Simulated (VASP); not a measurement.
# MgSiH2O4 (P1) in VASP: a series of runs

Runs on MgSiH2O4. Level: PBE. Tasks: single point.

All numbers are computed with VASP 6.6.1; they aren't measurements. Logs are shortened: lines on timing, memory, paths and dates and some standing lists are left out, and cuts for length are marked.

## 1. The cell of the first run

The typed cell holds 8 atoms: a = 4.166 Å, b = 2.820 Å, c = 4.616 Å, α = 86.37°, β = 89.86°, γ = 92.26°.

## 2. Single point, PBE

Contents of INCAR:

```
SYSTEM = MgSiH2O4
PREC = Accurate
ENCUT = 520
EDIFF = 1E-7
ISMEAR = 0
SIGMA = 0.02
LREAL = .FALSE.
LASPH = .TRUE.
NELM = 100
ALGO = Normal
ISIF = 2
LWAVE = .FALSE.
LCHARG = .TRUE.
GGA = PE
LELF = .TRUE.
LVHAR = .TRUE.
NBANDS = 26
```

Contents of KPOINTS:

```
regular mesh
0
G
  6 8 6
  0 0 0
```

Contents of POSCAR:

```
MgSiH2O4
1.0
    4.1632991605     -0.0853572133      0.1280141446
   -0.0563056815      2.8185154330      0.0857882400
   -0.1272593455      0.1493002456      4.6123086133
Mg Si H O
1 1 2 4
Direct
    0.5017433388      0.4964696204      0.4794424070
   -0.0024887200      0.0028752091     -0.0012725173
    0.9894954067      0.0029900236      0.5047161841
    0.4705487465      0.5022954355      0.9731444954
    0.2211675309     -0.0123066539      0.3081422213
    0.2528987354      0.5128887740      0.8536084129
    0.7960037923      0.0111122037      0.6646354460
    0.7621288624      0.4836753877      0.1173823505
```

Potentials or basis: VASP PAW PBE potentials, release 64 (Mg, Si, H, O).

Command:

```bash
cat potpaw_PBE.64/Mg/POTCAR potpaw_PBE.64/Si/POTCAR potpaw_PBE.64/H/POTCAR potpaw_PBE.64/O/POTCAR > POTCAR
mpirun -np 1 vasp_std > vasp.out
```

OUTCAR:

```text
SYSTEM = MgSiH2O4
   PREC = Accurate
   ENCUT = 520
   EDIFF = 1E-7
   ISMEAR = 0
   LREAL = .FALSE.
   LASPH = .TRUE.
   NELM = 100
   ISIF = 2
   GGA = PE

 ion  position               nearest neighbor table
   1  0.502  0.496  0.479-   5 1.98   8 1.99   6 2.02   5 2.02   7 2.02   7 2.09   2 3.25   2 3.35
                             2 3.38   2 3.39
   2  0.998  0.003  0.999-   5 1.71   7 1.76   8 1.79   8 1.82   6 1.84   6 1.93   1 3.25   1 3.35
                             1 3.38   1 3.39
   3  0.989  0.003  0.505-   7 1.09   5 1.33
   4  0.471  0.502  0.973-   6 1.06   8 1.39
   5  0.221  0.988  0.308-   3 1.33   2 1.71   1 1.98   1 2.02
   6  0.253  0.513  0.854-   4 1.06   2 1.84   2 1.93   1 2.02
   7  0.796  0.011  0.665-   3 1.09   2 1.76   1 2.02   1 2.09
   8  0.762  0.484  0.117-   4 1.39   2 1.79   2 1.82   1 1.99

  LATTYP: Found a triclinic cell.
 ALAT       =     6.7823043541
 B/A-ratio  =     0.6806652327
 C/A-ratio  =     0.6142663448
 COS(alpha) =     0.0024893883
 COS(beta)  =     0.6323826168
 COS(gamma) =     0.6558883204

  Lattice vectors:

 A1 = (  -4.0923454965,   2.7545724007,  -4.6545345179)
 A2 = (   0.1272593455,  -0.1493002456,  -4.6123086133)
 A3 = (  -4.1632991605,   0.0853572133,  -0.1280141446)

Analysis of symmetry for initial positions (statically):
=====================================================================
 Subroutine PRICEL returns:
 Original cell was already a primitive cell.

 Routine SETGRP: Setting up the symmetry group for a
 triclinic supercell.

 Subroutine GETGRP returns: Found  1 space group operations
 (whereof  1 operations were pure point group operations)
 out of a pool of  2 trial point group operations.

The static configuration has the point symmetry C_1 .

Analysis of symmetry for dynamics (positions and initial velocities):
=====================================================================
 Subroutine PRICEL returns:
 Original cell was already a primitive cell.

 Routine SETGRP: Setting up the symmetry group for a
 triclinic supercell.

 Subroutine GETGRP returns: Found  1 space group operations
 (whereof  1 operations were pure point group operations)
 out of a pool of  2 trial point group operations.

The dynamic configuration has the point symmetry C_1 .

 Subroutine INISYM returns: Found  1 space group operations
 (whereof  1 operations are pure point group operations),
 and found     1 'primitive' translations

----------------------------------------------------------------------------------------

                                     Primitive cell

  volume of cell :      54.0926

  direct lattice vectors                    reciprocal lattice vectors
     4.163299161 -0.085357213  0.128014145     0.240089309  0.004599184  0.006475488
    -0.056305682  2.818515433  0.085788240     0.007631476  0.355292809 -0.011290252
    -0.127259346  0.149300246  4.612308613    -0.006805598 -0.006736042  0.216841435

  length of vectors
     4.166141305  2.820382811  4.616478772     0.240220650  0.355554060  0.217052754

  position of ions in fractional coordinates (direct lattice)
     0.501743339  0.496469620  0.479442407
     0.997511280  0.002875209  0.998727483
     0.989495407  0.002990024  0.504716184
     0.470548747  0.502295436  0.973144495
     0.221167531  0.987693346  0.308142221
     0.252898735  0.512888774  0.853608413
     0.796003792  0.011112204  0.664635446
     0.762128862  0.483675388  0.117382351

  ion indices of the primitive-cell ions
   primitive index   ion index
                 1           1
                 2           2
                 3           3
                 4           4
                 5           5
                 6           6
                 7           7
                 8           8

----------------------------------------------------------------------------------------

 KPOINTS: regular mesh

Automatic generation of k-mesh.
 Grid dimensions read from file:
 generate k-points for:    6    8    6

 Generating k-lattice:

  Cartesian coordinates                     Fractional coordinates (reciprocal lattice)
     0.040014885  0.000766531  0.001079248     0.166666667 -0.000000000  0.000000000
     0.000953934  0.044411601 -0.001411282    -0.000000000  0.125000000  0.000000000
    -0.001134266 -0.001122674  0.036140239     0.000000000  0.000000000  0.166666667

  Length of vectors
     0.040036775  0.044444257  0.036175459

  Shift w.r.t. Gamma in fractional coordinates (k-lattice)
     0.000000000  0.000000000  0.000000000

 Subroutine IBZKPT returns following result:
 ===========================================

 Found    148 irreducible k-points:

 Following reciprocal coordinates:
            Coordinates               Weight
  0.000000  0.000000  0.000000      1.000000
  0.166667  0.000000 -0.000000      2.000000
  0.333333  0.000000 -0.000000      2.000000
  0.500000  0.000000 -0.000000      1.000000
  0.000000  0.125000  0.000000      2.000000
  0.166667  0.125000 -0.000000      2.000000
[... 16 lines left out ...]
  0.000000  0.500000  0.000000      1.000000
  0.166667  0.500000  0.000000      2.000000
 [... further k-points ...]
   k-points           NKPTS =    148   k-points in BZ     NKDIM =    148   number of bands    NBANDS=     26
   number of dos      NEDOS =    301   number of ions     NIONS =      8
   total plane-waves  NPLWV =  27648
   dimension x,y,z NGX =    32 NGY =   24 NGZ =   36
   dimension x,y,z NGXF=    64 NGYF=   48 NGZF=   72
   ions per type =               1   1   2   4
   NGX,Y,Z   is equivalent  to a cutoff of  12.77, 14.15, 12.96 a.u.
   NGXF,Y,Z  is equivalent  to a cutoff of  25.54, 28.29, 25.93 a.u.
 SYSTEM =  MgSiH2O4
   PREC   = accura    normal or accurate (medium, high low for compatibility)
   ISTART =      0    job   : 0-new  1-cont  2-samecut
   ICHARG =      2    charge: 1-file 2-atom 10-const
   ISPIN  =      1    spin polarized calculation?
   LNONCOLLINEAR =      F non collinear calculations
   LSORBIT =      F    spin-orbit coupling
   LASPH  =      T    aspherical Exc in radial PAW
   ENCUT  =  520.0 eV  38.22 Ry    6.18 a.u.   7.75  5.24  8.58*2*pi/ulx,y,z
   NELM   =    100;   NELMIN=  2; NELMDL= -5     # of ELM steps
   EDIFF  = 0.1E-06   stopping-criterion for ELM
   LREAL  =      F    real-space projection
   EDIFFG = 0.1E-05   stopping-criterion for IOM
   NSW    =      0    number of steps for IOM
   IBRION =     -1    ionic relax: 0-MD 1-quasi-New 2-CG
   NFREE  =      0    steps in history (QN), initial steepest desc. (CG)
   ISIF   =      2    stress and relaxation
   ISYM   =      2    0-nonsym 1-usesym 2-fastsym
   POTIM  = 0.5000    time-step for ionic-motion
   TEBEG  =    0.0;   TEEND  =   0.0 temperature during run
   PSTRESS=    0.0 pullay stress
   NELECT =      32.0000    total number of electrons
   NUPDOWN=      -1.0000    fix difference up-down
   EMIN   =  10.00;   EMAX   =-10.00  energy-range for DOS
   EFERMI =   0.00;   METHOD = LEGACY
   ISMEAR =     0;   SIGMA  =   0.02  broadening in eV -4-tet -1-fermi 0-gaus
   EFERMI_NEDOS =   21; number of points for ismear=-14 and -15
   IALGO  =     38    algorithm
   IMIX   =      4    mixing-type and parameters
     AMIX     =   0.40;   BMIX     =  1.00
     AMIX_MAG =   1.60;   BMIX_MAG =  1.00
  volume/ion in A,a.u.               =       6.76        45.63
  Fermi-wavevector in a.u.,A,eV,Ry     =   1.374292  2.597034 25.697014  1.888677
  Thomas-Fermi vector in A             =   2.499731
   LORBIT       =      0    0 simple, 1 ext, 2 COOP (PROOUT), +10 PAW based schemes
   GGA     = PE    functional components
   LHFCALC =     F    Hartree Fock is set to
   AEXX    =    0.0000 exact exchange contribution
   IVDW    =     0    specifies the selected vdW correction
   LEPSILON=     F    determine dielectric tensor
   LRPA    =     F    only Hartree local field effects (RPA)
 non-spin polarized calculation
 Gauss-broadening in eV      SIGMA  =   0.02
  energy-cutoff  :      520.00
  volume of cell :       54.09
 maximum number of plane-waves:      1470
   NGX = 15   NGY = 11   NGZ = 17

 number of electron      31.9999994 magnetization

 Free energy of the ion-electron system (eV)
  ---------------------------------------------------
  ext. energy  EPLUGINS =         0.00000000
  ---------------------------------------------------
  free energy    TOTEN  =       -49.28688727 eV

  energy without entropy =      -49.28688727  energy(sigma->0) =      -49.28688727

 E-fermi :   5.1178     XC(G=0): -11.6202

 val. band max:        4.9447278111   @ k =   0.0000   0.0000   0.5000
 cond. band min:      10.3958629669   @ k =   0.0000   0.0000   0.0000
 fundamental gap:      5.4511351558
 Fermi energy:         5.1177759291

 k-point     1 :       0.0000    0.0000    0.0000
  band No.  band energies     occupation
      1     -16.1109      2.00000
      2     -13.1593      2.00000
      3     -12.6931      2.00000
      4     -11.9546      2.00000
      5      -3.8959      2.00000
      6      -2.2218      2.00000
[... 18 lines left out ...]
     25      19.8379      0.00000
     26      21.3652      0.00000

 k-point     2 :       0.1667    0.0000   -0.0000
  band No.  band energies     occupation
      1     -15.9772      2.00000
      2     -13.3729      2.00000
      3     -12.6874      2.00000
      4     -12.0029      2.00000
      5      -3.5024      2.00000
      6      -2.3455      2.00000
[... 18 lines left out ...]
     25      19.8871      0.00000
     26      21.1292      0.00000

 k-point     3 :       0.3333    0.0000   -0.0000
  band No.  band energies     occupation
      1     -15.6142      2.00000
      2     -13.9279      2.00000
      3     -12.6671      2.00000
      4     -12.0479      2.00000
      5      -3.0253      2.00000
      6      -2.3315      2.00000
[... 572 lines left out ...]
 k-point    23 :       0.0000    0.5000    0.0000
  band No.  band energies     occupation
      1     -14.5865      2.00000
      2     -13.5607      2.00000
      3     -12.2403      2.00000
      4     -11.6881      2.00000
      5      -3.2794      2.00000
      6      -2.6317      2.00000
[... 18 lines left out ...]
     25      19.7899      0.00000
     26      20.0188      0.00000

 k-point    24 :       0.1667    0.5000    0.0000
  band No.  band energies     occupation
      1     -14.4855      2.00000
      2     -13.5289      2.00000
      3     -12.4071      2.00000
      4     -11.7126      2.00000
      5      -3.2073      2.00000
      6      -2.5033      2.00000
[... 18 lines left out ...]
     25      19.4491      0.00000
     26      19.7561      0.00000

 [... further k-points ...]
[... 5 lines left out ...]
  --------------------------------------------------------------------------------------
  -------------------------------------------------------------------------------------
  Total        6.2304610      3.6914064      7.0890773      0.8470405     -1.8812725     -2.5363558
  in kB      184.5410194    109.3363542    209.9725105     25.0886273    -55.7217094    -75.1247283
  external PRESSURE =     167.9499614 kB  Pullay stress =       0.0000000 kB

 VOLUME and BASIS-vectors are now :
 -----------------------------------------------------------------------------
  energy-cutoff  :      520.00
  volume of cell :       54.09
      direct lattice vectors                 reciprocal lattice vectors
     4.163299161 -0.085357213  0.128014145     0.240089309  0.004599184  0.006475488
    -0.056305682  2.818515433  0.085788240     0.007631476  0.355292809 -0.011290252
    -0.127259346  0.149300246  4.612308613    -0.006805598 -0.006736042  0.216841435

 POSITION                                       TOTAL-FORCE (eV/Angst)
 -----------------------------------------------------------------------------------
      1.99994      1.42806      2.31816         0.001626     -0.000940      0.006464
      4.02568      0.07207      4.73438        -0.016117      0.001061     -0.026825
      4.05517     -0.00068      2.45483         0.057310     -0.003321     -0.056205
      1.80691      1.52085      4.59177         0.081803     -0.000725      0.044620
      0.82596      2.81096      1.53429         0.026297      0.000485      0.055527
      0.91538      1.55144      4.01348        -0.033322      0.003185     -0.041363
      3.22880      0.06261      3.16836        -0.071953      0.003387      0.004471
      3.13080      1.31572      0.68046        -0.045644     -0.003132      0.013310
 -----------------------------------------------------------------------------------
    total drift:                               -0.000110     -0.000128     -0.000246

  FREE ENERGIE OF THE ION-ELECTRON SYSTEM (eV)
  ---------------------------------------------------
  free  energy   TOTEN  =       -49.2868872700 eV

  energy  without entropy=      -49.2868872700  energy(sigma->0) =      -49.28688727
```

It took 1.8 min on 1 thread of AMD EPYC 9R45 (Zen 5), shared host; peak memory 0.29 GiB.

Results:

| Property | Result |
| --- | --- |
| Free energy | -49.2869 eV |
| Pressure | 16.8 GPa |
| Largest force | 0.093 eV/Å |
| Band gap on the k mesh | 5.45 eV (least direct gap 5.47 eV) |

Forces on the atoms (eV/Å):
```
Mg   0.002 -0.001  0.006
Si  -0.016  0.001 -0.027
H    0.057 -0.003 -0.056
H    0.082 -0.001  0.045
O    0.026  0.000  0.056
O   -0.033  0.003 -0.041
O   -0.072  0.003  0.004
O   -0.046 -0.003  0.013
```

Caveat: the stress differs along the axes, from 11 to 21 GPa.

## 3. Single point, PBE (atoms moved at random and the cell strained at random)

Contents of INCAR:

```
ALGO     = Normal         # electronic algorithm
EDIFF    = 1E-6           # SCF threshold, eV
ENCUT    = 520            # plane-wave cutoff, eV
GGA      = PE             # functional
ISIF     = 2              # what is computed and relaxed
ISMEAR   = 0              # smearing method
LASPH    = T              # aspherical terms in the spheres
LCHARG   = T              # write CHGCAR
LELF     = T              # ELF
LREAL    = F              # projectors in reciprocal space
LVHAR    = T            
LWAVE    = F              # write WAVECAR
NBANDS   = 26             # bands
NELM     = 100            # most SCF steps
PREC     = Accurate       # precision mode
SIGMA    = 0.02           # smearing width, eV
```

Contents of KPOINTS:

```
k-points
0
Gamma
  6 8 6
```

Contents of POSCAR:

```
MgSiH2O4
1.0
    4.1508142050     -0.0150859879      0.0101006758
   -0.0099514358      2.8735342910      0.0556765678
   -0.2568222511      0.0942932620      4.7929479550
Mg Si H O
1 1 2 4
Direct
    0.5090059848      0.5016925397      0.5194389535
    0.0092260764      0.0044446651     -0.0000325768
    0.9472700105     -0.0019443224      0.5122011132
    0.4921977250      0.5316267125      0.9776712574
    0.2003444576      0.0198174015      0.3182616664
    0.2449507213      0.4906595589      0.8576141034
    0.7864562823      0.0023709543      0.6228686533
    0.8020442634      0.4513289933      0.0917779160
```

Potentials or basis: VASP PAW PBE potentials, release 64 (Mg, Si, H, O).

Command:

```bash
cat potpaw_PBE.64/Mg/POTCAR potpaw_PBE.64/Si/POTCAR potpaw_PBE.64/H/POTCAR potpaw_PBE.64/O/POTCAR > POTCAR
mpirun -np 1 vasp_std > vasp.out
```

Wall time 1.7 min (1 thread of AMD EPYC 9R45 (Zen 5), shared host); peak memory 0.29 GiB.

The run converged. Its results:

```yaml
Free_energy: -47.4703 eV
Pressure: 22.8 GPa
Largest_force: 10.284 eV/Å
Band_gap_on_the_k_mesh: 3.77 eV
```

Forces on the atoms (eV/Å):
```
Mg  -2.156  0.120 -2.544
Si   1.552 -1.981  0.233
H    6.968 -0.153 -5.336
H   -0.461 -1.204 -0.064
O    2.976 -1.314 -0.605
O    2.414  1.126  0.031
O   -6.176  0.006  8.223
O   -5.117  3.399  0.063
```

Stress tensor (GPa, compression positive):
```
 43.27  -7.44 -23.29
 -7.44   8.93  -4.22
-23.29  -4.22  16.14
```

Levels at points of the mesh, in eV from the valence-band top:
| k point | band 12 | band 13 | band 14 | band 15 | band 16 | band 17 | band 18 | band 19 | band 20 | band 21 |
| --- | --- | --- | --- | --- | --- | --- | --- | --- | --- | --- |
| (0.00, 0.00, 0.00) | -2.57 | -2.31 | -1.33 | -0.58 | 0.00 | 3.77 | 6.88 | 7.77 | 10.46 | 10.83 |
| (0.50, 0.00, 0.00) | -2.54 | -2.39 | -1.56 | -0.96 | -0.05 | 4.93 | 6.31 | 8.56 | 9.16 | 9.97 |
| (0.00, 0.50, 0.00) | -3.84 | -3.30 | -2.20 | -1.20 | -0.85 | 7.07 | 8.52 | 9.97 | 10.74 | 11.00 |
| (0.50, 0.50, 0.00) | -3.13 | -2.49 | -2.32 | -1.28 | -0.65 | 7.40 | 8.62 | 10.03 | 10.70 | 11.45 |
| (0.00, 0.00, 0.50) | -3.20 | -2.39 | -2.01 | -0.71 | -0.03 | 5.16 | 7.16 | 8.81 | 9.18 | 11.07 |
| (0.50, 0.00, 0.50) | -2.59 | -2.54 | -2.29 | -0.64 | -0.09 | 5.44 | 6.19 | 9.01 | 9.88 | 10.69 |
| (0.00, 0.50, 0.50) | -2.84 | -2.45 | -2.16 | -0.98 | -0.90 | 6.22 | 8.45 | 8.65 | 9.95 | 10.42 |
| (0.50, 0.50, 0.50) | -2.74 | -2.43 | -2.39 | -1.16 | -0.88 | 6.80 | 8.23 | 9.63 | 10.54 | 10.61 |

Caveat: the cell differs from its parent crystal (atoms moved at random and the cell strained at random); the stress differs along the axes, from 9 to 43 GPa; forces of over 1 eV/Å act on the atoms, so gaps and moduli don't describe the material at rest. A k mesh can miss the band edges.
